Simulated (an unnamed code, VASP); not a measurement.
InAg3: VASP beside the unnamed code

```
CELL_PARAMETERS angstrom
4.14400 0.00000 0.00000
0.00000 4.14400 0.00000
0.00000 0.00000 4.14400
ATOMIC_POSITIONS crystal
In 0.00000 0.00000 0.00000
Ag 0.00000 0.50000 0.50000
Ag 0.50000 0.00000 0.50000
Ag 0.50000 0.50000 0.00000
```

Alike in both runs: task single point; functional PBE; k mesh 9 × 9 × 9; occupations fermi-dirac, width 0.05 eV; no spin polarisation.

|  | VASP | unnamed code |
| --- | --- | --- |
| version | VASP 6.6.1 | unnamed code |
| potentials or method | VASP PAW PBE potentials, release 64 (In_d, Ag), cutoff 520 eV | all-electron LAPW, scalar-relativistic |

VASP gave:

- pressure (GPa): 6.2

Q: What did the unnamed code give for the same quantities?

A: Pressure (GPa): 6.3.

The unnamed code ran all-electron here, so the differences hold the error of VASP's frozen core and of both bases.
